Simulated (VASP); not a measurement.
# Mo3Os (Pm-3n) in VASP: notebook

Runs on Mo3Os. Level: r2SCAN. Tasks: single point.

Everything below comes from runs of VASP 6.6.1. Logs are shortened: lines on timing, memory, paths and dates and some standing lists are left out, and cuts for length are marked.

### Step 1. The cell of the first run

Symmetry: Pm-3n, No. 223, cubic system. Conventional cell: a = 5.035 Å, b = 5.035 Å, c = 5.035 Å, α = 90.00°, β = 90.00°, γ = 90.00°. Mo (site symmetry -4m2) has 10 Mo at 2.52 to 3.08 Å and 4 Os at 2.81 Å within 3.3 Å. Os (site symmetry m-3) has 12 Mo at 2.81 Å within 3.7 Å.

### Step 2. Single point, r2SCAN

File POSCAR:

```
Mo3Os
1.0
    5.0354945900      0.0000000000      0.0000000000
    0.0000000000      5.0354945900      0.0000000000
    0.0000000000      0.0000000000      5.0354945900
Mo Os
6 2
Direct
    0.2500000000      0.0000000000      0.5000000000
    0.5000000000      0.7500000000      0.0000000000
    0.7500000000      0.0000000000      0.5000000000
    0.5000000000      0.2500000000      0.0000000000
    0.0000000000      0.5000000000      0.7500000000
    0.0000000000      0.5000000000      0.2500000000
    0.0000000000      0.0000000000      0.0000000000
    0.5000000000      0.5000000000      0.5000000000
```

File INCAR.step1:

```
ALGO     = Normal         # electronic algorithm
EDIFF    = 1E-4           # SCF threshold, eV
ENCUT    = 520            # plane-wave cutoff, eV
GGA      = PE             # functional
ISMEAR   = -1             # smearing method
LASPH    = True           # aspherical terms in the spheres
LCHARG   = False          # write CHGCAR
LREAL    = False          # projectors in reciprocal space
LWAVE    = True           # write WAVECAR
NBANDS   = 60             # bands
NELM     = 100            # most SCF steps
PREC     = Accurate       # precision mode
SIGMA    = 0.1            # smearing width, eV
```

File INCAR.step2:

```
ALGO     = Normal         # electronic algorithm
EDIFF    = 1E-6           # SCF threshold, eV
ENCUT    = 520            # plane-wave cutoff, eV
ISIF     = 2              # what is computed and relaxed
ISMEAR   = -1             # smearing method
ISTART   = 1            
LASPH    = True           # aspherical terms in the spheres
LCHARG   = False          # write CHGCAR
LMIXTAU  = True         
LREAL    = False          # projectors in reciprocal space
LWAVE    = False          # write WAVECAR
METAGGA  = R2SCAN         # meta-GGA
NBANDS   = 60             # bands
NELM     = 100            # most SCF steps
PREC     = Accurate       # precision mode
SIGMA    = 0.1            # smearing width, eV
```

File KPOINTS:

```
k-points
0
Gamma
  7 7 7
```

Potentials or basis: VASP PAW PBE potentials, release 64 (Mo_sv, Os).

Launch:

```
> cat potpaw_PBE.64/Mo_sv/POTCAR potpaw_PBE.64/Os/POTCAR > POTCAR
> cp INCAR.step1 INCAR
> mpirun -np 1 vasp_std > vasp.out
> cp INCAR.step2 INCAR
> mpirun -np 1 vasp_std > vasp.out
```

OUTCAR:

```text
EDIFF = 1E-6
   ENCUT = 520
   ISIF = 2
   ISMEAR = -1
   ISTART = 1
   LASPH = True
   LREAL = False
   METAGGA = R2SCAN
   NELM = 100
   PREC = Accurate

 ion  position               nearest neighbor table
   1  0.250  0.000  0.500-   3 2.52   3 2.52   8 2.81   7 2.81   8 2.81   7 2.81   4 3.08   2 3.08
                             4 3.08   5 3.08   5 3.08   6 3.08   6 3.08   2 3.08
   2  0.500  0.750  0.000-   4 2.52   4 2.52   8 2.81   8 2.81   7 2.81   7 2.81   1 3.08   1 3.08
                             3 3.08   5 3.08   6 3.08   5 3.08   6 3.08   3 3.08
   3  0.750  0.000  0.500-   1 2.52   1 2.52   8 2.81   7 2.81   8 2.81   7 2.81   4 3.08   2 3.08
                             4 3.08   5 3.08   5 3.08   6 3.08   6 3.08   2 3.08
   4  0.500  0.250  0.000-   2 2.52   2 2.52   8 2.81   8 2.81   7 2.81   7 2.81   3 3.08   1 3.08
                             3 3.08   5 3.08   6 3.08   5 3.08   6 3.08   1 3.08
   5  0.000  0.500  0.750-   6 2.52   6 2.52   8 2.81   7 2.81   7 2.81   8 2.81   3 3.08   4 3.08
                             1 3.08   3 3.08   1 3.08   2 3.08   4 3.08   2 3.08
   6  0.000  0.500  0.250-   5 2.52   5 2.52   8 2.81   7 2.81   7 2.81   8 2.81   3 3.08   4 3.08
                             1 3.08   3 3.08   1 3.08   2 3.08   4 3.08   2 3.08
   7  0.000  0.000  0.000-   1 2.81   2 2.81   3 2.81   4 2.81   5 2.81   6 2.81   1 2.81   3 2.81
                             5 2.81   6 2.81   2 2.81   4 2.81
   8  0.500  0.500  0.500-   1 2.81   2 2.81   3 2.81   4 2.81   5 2.81   6 2.81   2 2.81   4 2.81
                             1 2.81   3 2.81   5 2.81   6 2.81

  LATTYP: Found a simple cubic cell.
 ALAT       =     5.0354945900

  Lattice vectors:

 A1 = (   5.0354945900,   0.0000000000,   0.0000000000)
 A2 = (   0.0000000000,   5.0354945900,   0.0000000000)
 A3 = (   0.0000000000,   0.0000000000,   5.0354945900)

Analysis of symmetry for initial positions (statically):
=====================================================================
 Subroutine PRICEL returns:
 Original cell was already a primitive cell.

 Routine SETGRP: Setting up the symmetry group for a
 simple cubic supercell.

 Subroutine GETGRP returns: Found 48 space group operations
 (whereof 24 operations were pure point group operations)
 out of a pool of 48 trial point group operations.

The static configuration has the point symmetry T_h .
 The point group associated with its full space group is O_h .

Analysis of symmetry for dynamics (positions and initial velocities):
=====================================================================
 Subroutine PRICEL returns:
 Original cell was already a primitive cell.

 Routine SETGRP: Setting up the symmetry group for a
 simple cubic supercell.

 Subroutine GETGRP returns: Found 48 space group operations
 (whereof 24 operations were pure point group operations)
 out of a pool of 48 trial point group operations.

The dynamic configuration has the point symmetry T_h .
 The point group associated with its full space group is O_h .

 Subroutine INISYM returns: Found 48 space group operations
 (whereof 24 operations are pure point group operations),
 and found     1 'primitive' translations

----------------------------------------------------------------------------------------

                                     Primitive cell

  volume of cell :     127.6810

  direct lattice vectors                    reciprocal lattice vectors
     5.035494590  0.000000000  0.000000000     0.198590224  0.000000000  0.000000000
     0.000000000  5.035494590  0.000000000     0.000000000  0.198590224  0.000000000
     0.000000000  0.000000000  5.035494590     0.000000000  0.000000000  0.198590224

  length of vectors
     5.035494590  5.035494590  5.035494590     0.198590224  0.198590224  0.198590224

  position of ions in fractional coordinates (direct lattice)
     0.250000000  0.000000000  0.500000000
     0.500000000  0.750000000  0.000000000
     0.750000000  0.000000000  0.500000000
     0.500000000  0.250000000  0.000000000
     0.000000000  0.500000000  0.750000000
     0.000000000  0.500000000  0.250000000
     0.000000000  0.000000000  0.000000000
     0.500000000  0.500000000  0.500000000

  ion indices of the primitive-cell ions
   primitive index   ion index
                 1           1
                 2           2
                 3           3
                 4           4
                 5           5
                 6           6
                 7           7
                 8           8

----------------------------------------------------------------------------------------

 KPOINTS: k-points

Automatic generation of k-mesh.
 Grid dimensions read from file:
 generate k-points for:    7    7    7

 Generating k-lattice:

  Cartesian coordinates                     Fractional coordinates (reciprocal lattice)
     0.028370032  0.000000000  0.000000000     0.142857143  0.000000000  0.000000000
     0.000000000  0.028370032  0.000000000     0.000000000  0.142857143  0.000000000
     0.000000000  0.000000000  0.028370032     0.000000000  0.000000000  0.142857143

  Length of vectors
     0.028370032  0.028370032  0.028370032

  Shift w.r.t. Gamma in fractional coordinates (k-lattice)
     0.000000000  0.000000000  0.000000000

 Subroutine IBZKPT returns following result:
 ===========================================

 Found     20 irreducible k-points:

 Following reciprocal coordinates:
            Coordinates               Weight
  0.000000  0.000000  0.000000      1.000000
  0.142857  0.000000  0.000000      6.000000
  0.285714  0.000000  0.000000      6.000000
  0.428571  0.000000  0.000000      6.000000
  0.142857  0.142857  0.000000     12.000000
  0.285714  0.142857  0.000000     24.000000
[... 12 lines left out ...]
  0.428571  0.428571  0.285714     24.000000
  0.428571  0.428571  0.428571      8.000000
   k-points           NKPTS =     20   k-points in BZ     NKDIM =     20   number of bands    NBANDS=     60
   number of dos      NEDOS =    301   number of ions     NIONS =      8
   total plane-waves  NPLWV =  64000
   dimension x,y,z NGX =    40 NGY =   40 NGZ =   40
   dimension x,y,z NGXF=    80 NGYF=   80 NGZF=   80
   ions per type =               6   2
   NGX,Y,Z   is equivalent  to a cutoff of  13.21, 13.21, 13.21 a.u.
   NGXF,Y,Z  is equivalent  to a cutoff of  26.41, 26.41, 26.41 a.u.
 SYSTEM =  unknown system
   PREC   = accura    normal or accurate (medium, high low for compatibility)
   ISTART =      1    job   : 0-new  1-cont  2-samecut
   ICHARG =      0    charge: 1-file 2-atom 10-const
   ISPIN  =      1    spin polarized calculation?
   LNONCOLLINEAR =      F non collinear calculations
   LSORBIT =      F    spin-orbit coupling
   LASPH  =      T    aspherical Exc in radial PAW
   ENCUT  =  520.0 eV  38.22 Ry    6.18 a.u.   9.36  9.36  9.36*2*pi/ulx,y,z
   NELM   =    100;   NELMIN=  2; NELMDL=  0     # of ELM steps
   EDIFF  = 0.1E-05   stopping-criterion for ELM
   LREAL  =      F    real-space projection
   EDIFFG = 0.1E-04   stopping-criterion for IOM
   NSW    =      0    number of steps for IOM
   IBRION =     -1    ionic relax: 0-MD 1-quasi-New 2-CG
   NFREE  =      0    steps in history (QN), initial steepest desc. (CG)
   ISIF   =      2    stress and relaxation
   ISYM   =      2    0-nonsym 1-usesym 2-fastsym
   POTIM  = 0.5000    time-step for ionic-motion
   TEBEG  =    0.0;   TEEND  =   0.0 temperature during run
   PSTRESS=    0.0 pullay stress
   NELECT =     100.0000    total number of electrons
   NUPDOWN=      -1.0000    fix difference up-down
   EMIN   =  10.00;   EMAX   =-10.00  energy-range for DOS
   EFERMI =   0.00;   METHOD = LEGACY
   ISMEAR =    -1;   SIGMA  =   0.10  broadening in eV -4-tet -1-fermi 0-gaus
   EFERMI_NEDOS =   21; number of points for ismear=-14 and -15
   IALGO  =     38    algorithm
   IMIX   =      4    mixing-type and parameters
     AMIX     =   0.40;   BMIX     =  1.00
     AMIX_MAG =   1.60;   BMIX_MAG =  1.00
  volume/ion in A,a.u.               =      15.96       107.70
  Fermi-wavevector in a.u.,A,eV,Ry     =   1.509035  2.851663 30.983012  2.277187
  Thomas-Fermi vector in A             =   2.619411
   LORBIT       =      0    0 simple, 1 ext, 2 COOP (PROOUT), +10 PAW based schemes
   METAGGA = R2SCAN    functional components
   LHFCALC =     F    Hartree Fock is set to
   AEXX    =    0.0000 exact exchange contribution
   IVDW    =     0    specifies the selected vdW correction
   LEPSILON=     F    determine dielectric tensor
   LRPA    =     F    only Hartree local field effects (RPA)
 non-spin polarized calculation
  energy-cutoff  :      520.00
  volume of cell :      127.68
 maximum number of plane-waves:      3466
 NGX is ok and might be reduce to    40
   NGX = 19   NGY = 19   NGZ = 19

 number of electron     100.0000033 magnetization

 Free energy of the ion-electron system (eV)
  ---------------------------------------------------
  ext. energy  EPLUGINS =         0.00000000
  ---------------------------------------------------
  free energy    TOTEN  =      -262.46578929 eV

  energy without entropy =     -262.21730660  energy(sigma->0) =     -262.34154795

 E-fermi :  11.0185     XC(G=0): -14.4948

 val. band max:       11.0143818471   @ k =   0.4286   0.4286   0.4286
 cond. band min:      11.0372470230   @ k =   0.1429   0.1429   0.0000
 fundamental gap:      0.0228651759
 Fermi energy:        11.0184832629

 k-point     1 :       0.0000    0.0000    0.0000
  band No.  band energies     occupation
      1     -52.2517      2.00000
      2     -52.1652      2.00000
      3     -52.1652      2.00000
      4     -51.9008      2.00000
      5     -51.9008      2.00000
      6     -51.9008      2.00000
[... 52 lines left out ...]
     59      13.2495      0.00000
     60      14.0596      0.00000

 k-point     2 :       0.1429    0.0000    0.0000
  band No.  band energies     occupation
      1     -52.2445      2.00000
      2     -52.1683      2.00000
      3     -52.1554      2.00000
      4     -51.9155      2.00000
      5     -51.9009      2.00000
      6     -51.9009      2.00000
[... 52 lines left out ...]
     59      13.1039      0.00000
     60      14.0612      0.00000

 k-point     3 :       0.2857    0.0000    0.0000
  band No.  band energies     occupation
      1     -52.2273      2.00000
      2     -52.1772      2.00000
      3     -52.1247      2.00000
      4     -51.9560      2.00000
      5     -51.9009      2.00000
      6     -51.9009      2.00000
[... 1060 lines left out ...]
     59      12.9874      0.00000
     60      13.0948      0.00000

 k-point    20 :       0.4286    0.4286    0.4286
  band No.  band energies     occupation
      1     -52.0896      2.00000
      2     -52.0783      2.00000
      3     -52.0783      2.00000
      4     -52.0188      2.00000
      5     -52.0188      2.00000
      6     -52.0118      2.00000
[... 52 lines left out ...]
     59      12.7795      0.00000
     60      13.1112      0.00000

------------------------ aborting loop because EDIFF is reached ----------------------------------------

  FORCE on cell =-STRESS in cart. coord.  units (eV):
  Direction    XX          YY          ZZ          XY          YZ          ZX
  --------------------------------------------------------------------------------------
  -------------------------------------------------------------------------------------
  Total       -8.1270712     -8.1270712     -8.1270712     -0.0000000     -0.0000000      0.0000000
  in kB     -101.9807599   -101.9807599   -101.9807599     -0.0000000     -0.0000000      0.0000000
  external PRESSURE =    -101.9807599 kB  Pullay stress =       0.0000000 kB

 VOLUME and BASIS-vectors are now :
 -----------------------------------------------------------------------------
  energy-cutoff  :      520.00
  volume of cell :      127.68
      direct lattice vectors                 reciprocal lattice vectors
     5.035494590  0.000000000  0.000000000     0.198590224  0.000000000  0.000000000
     0.000000000  5.035494590  0.000000000     0.000000000  0.198590224  0.000000000
     0.000000000  0.000000000  5.035494590     0.000000000  0.000000000  0.198590224

 POSITION                                       TOTAL-FORCE (eV/Angst)
 -----------------------------------------------------------------------------------
      1.25887      0.00000      2.51775        -0.000000      0.000000     -0.000000
      2.51775      3.77662      0.00000        -0.000000     -0.000000     -0.000000
      3.77662      0.00000      2.51775         0.000000      0.000000      0.000000
      2.51775      1.25887      0.00000         0.000000      0.000000      0.000000
      0.00000      2.51775      3.77662         0.000000     -0.000000     -0.000000
      0.00000      2.51775      1.25887        -0.000000      0.000000      0.000000
      0.00000      0.00000      0.00000        -0.000000     -0.000000     -0.000000
      2.51775      2.51775      2.51775        -0.000000     -0.000000     -0.000000
 -----------------------------------------------------------------------------------
    total drift:                                0.000000     -0.000000      0.000000

  FREE ENERGIE OF THE ION-ELECTRON SYSTEM (eV)
  ---------------------------------------------------
  free  energy   TOTEN  =      -262.4657892907 eV

  energy  without entropy=     -262.2173065996  energy(sigma->0) =     -262.34154795
```

It took 7 min on 1 thread of Intel Xeon Platinum 8124M at 3.00GHz (Skylake/Cascade Lake), shared host; peak memory 0.33 GiB.

Results:

* Free energy: -262.4658 eV
* Pressure: -10.2 GPa
* Band gap on the k mesh: zero (bands 50 and 51 overlap by 0.58 eV)

Caveat: the cell stands under tension; the PAW data sets were made with another functional, which shifts forces and pressure a little; spin-orbit coupling is left out, which moves the levels of the heavy elements.

### Step 3. Single point, r2SCAN

This run uses another cell than the first one, of 16.27 Å³/atom.

Edit POSCAR of step 2 so:

```diff
@@ -2,5 +2,5 @@
 1.0
-    5.0354945900      0.0000000000      0.0000000000
-    0.0000000000      5.0354945900      0.0000000000
-    0.0000000000      0.0000000000      5.0354945900
+    5.0675686700      0.0000000000      0.0000000000
+    0.0000000000      5.0675686700      0.0000000000
+    0.0000000000      0.0000000000      5.0675686700
 Mo Os
```

File INCAR.step1:

```
SYSTEM = Mo3Os
  ALGO = Normal
  EDIFF = 1E-4
  ENCUT = 520
  GGA = PE
  ISMEAR = -1
  LASPH = .True.
  LCHARG = .False.
  LREAL = .False.
  LWAVE = .True.
  NBANDS = 60
  NELM = 100
  PREC = Accurate
  SIGMA = 0.1
```

File INCAR.step2:

```
SYSTEM = Mo3Os
  ALGO = Normal
  EDIFF = 1E-6
  ENCUT = 520
  ISIF = 2
  ISMEAR = -1
  ISTART = 1
  LASPH = .True.
  LCHARG = .False.
  LMIXTAU = .True.
  LREAL = .False.
  LWAVE = .False.
  METAGGA = R2SCAN
  NBANDS = 60
  NELM = 100
  PREC = Accurate
  SIGMA = 0.1
```

File KPOINTS:

```
k-points
0
Gamma
  7 7 7
  0 0 0
```

Potentials or basis: VASP PAW PBE potentials, release 64 (Mo_sv, Os).

Launch:

```
> cat potpaw_PBE.64/Mo_sv/POTCAR potpaw_PBE.64/Os/POTCAR > POTCAR
> cp INCAR.step1 INCAR
> mpirun -np 1 vasp_std > vasp.out
> cp INCAR.step2 INCAR
> mpirun -np 1 vasp_std > vasp.out
```

It took 7.2 min on 1 thread of Intel Xeon Platinum 8124M at 3.00GHz (Skylake/Cascade Lake), shared host; peak memory 0.33 GiB.

Results (log left out):

```yaml
Free_energy: -262.2732 eV
Pressure: -14.9 GPa
Band_gap_on_the_k_mesh: zero (bands 50 and 51 overlap by 0.55 eV)
```

Levels at points of the mesh, in eV from the Fermi level:
| k point | band 48 | band 49 | band 50 | band 51 | band 52 | band 53 |
| --- | --- | --- | --- | --- | --- | --- |
| (0.00, 0.00, 0.00) | -1.58 | -1.58 | 0.45 | 0.45 | 0.55 | 0.55 |

Caveat: the cell stands under tension; the PAW data sets were made with another functional, which shifts forces and pressure a little; spin-orbit coupling is left out, which moves the levels of the heavy elements.

The gap in the log of VASP goes by the Fermi energy; the results here count the filled bands.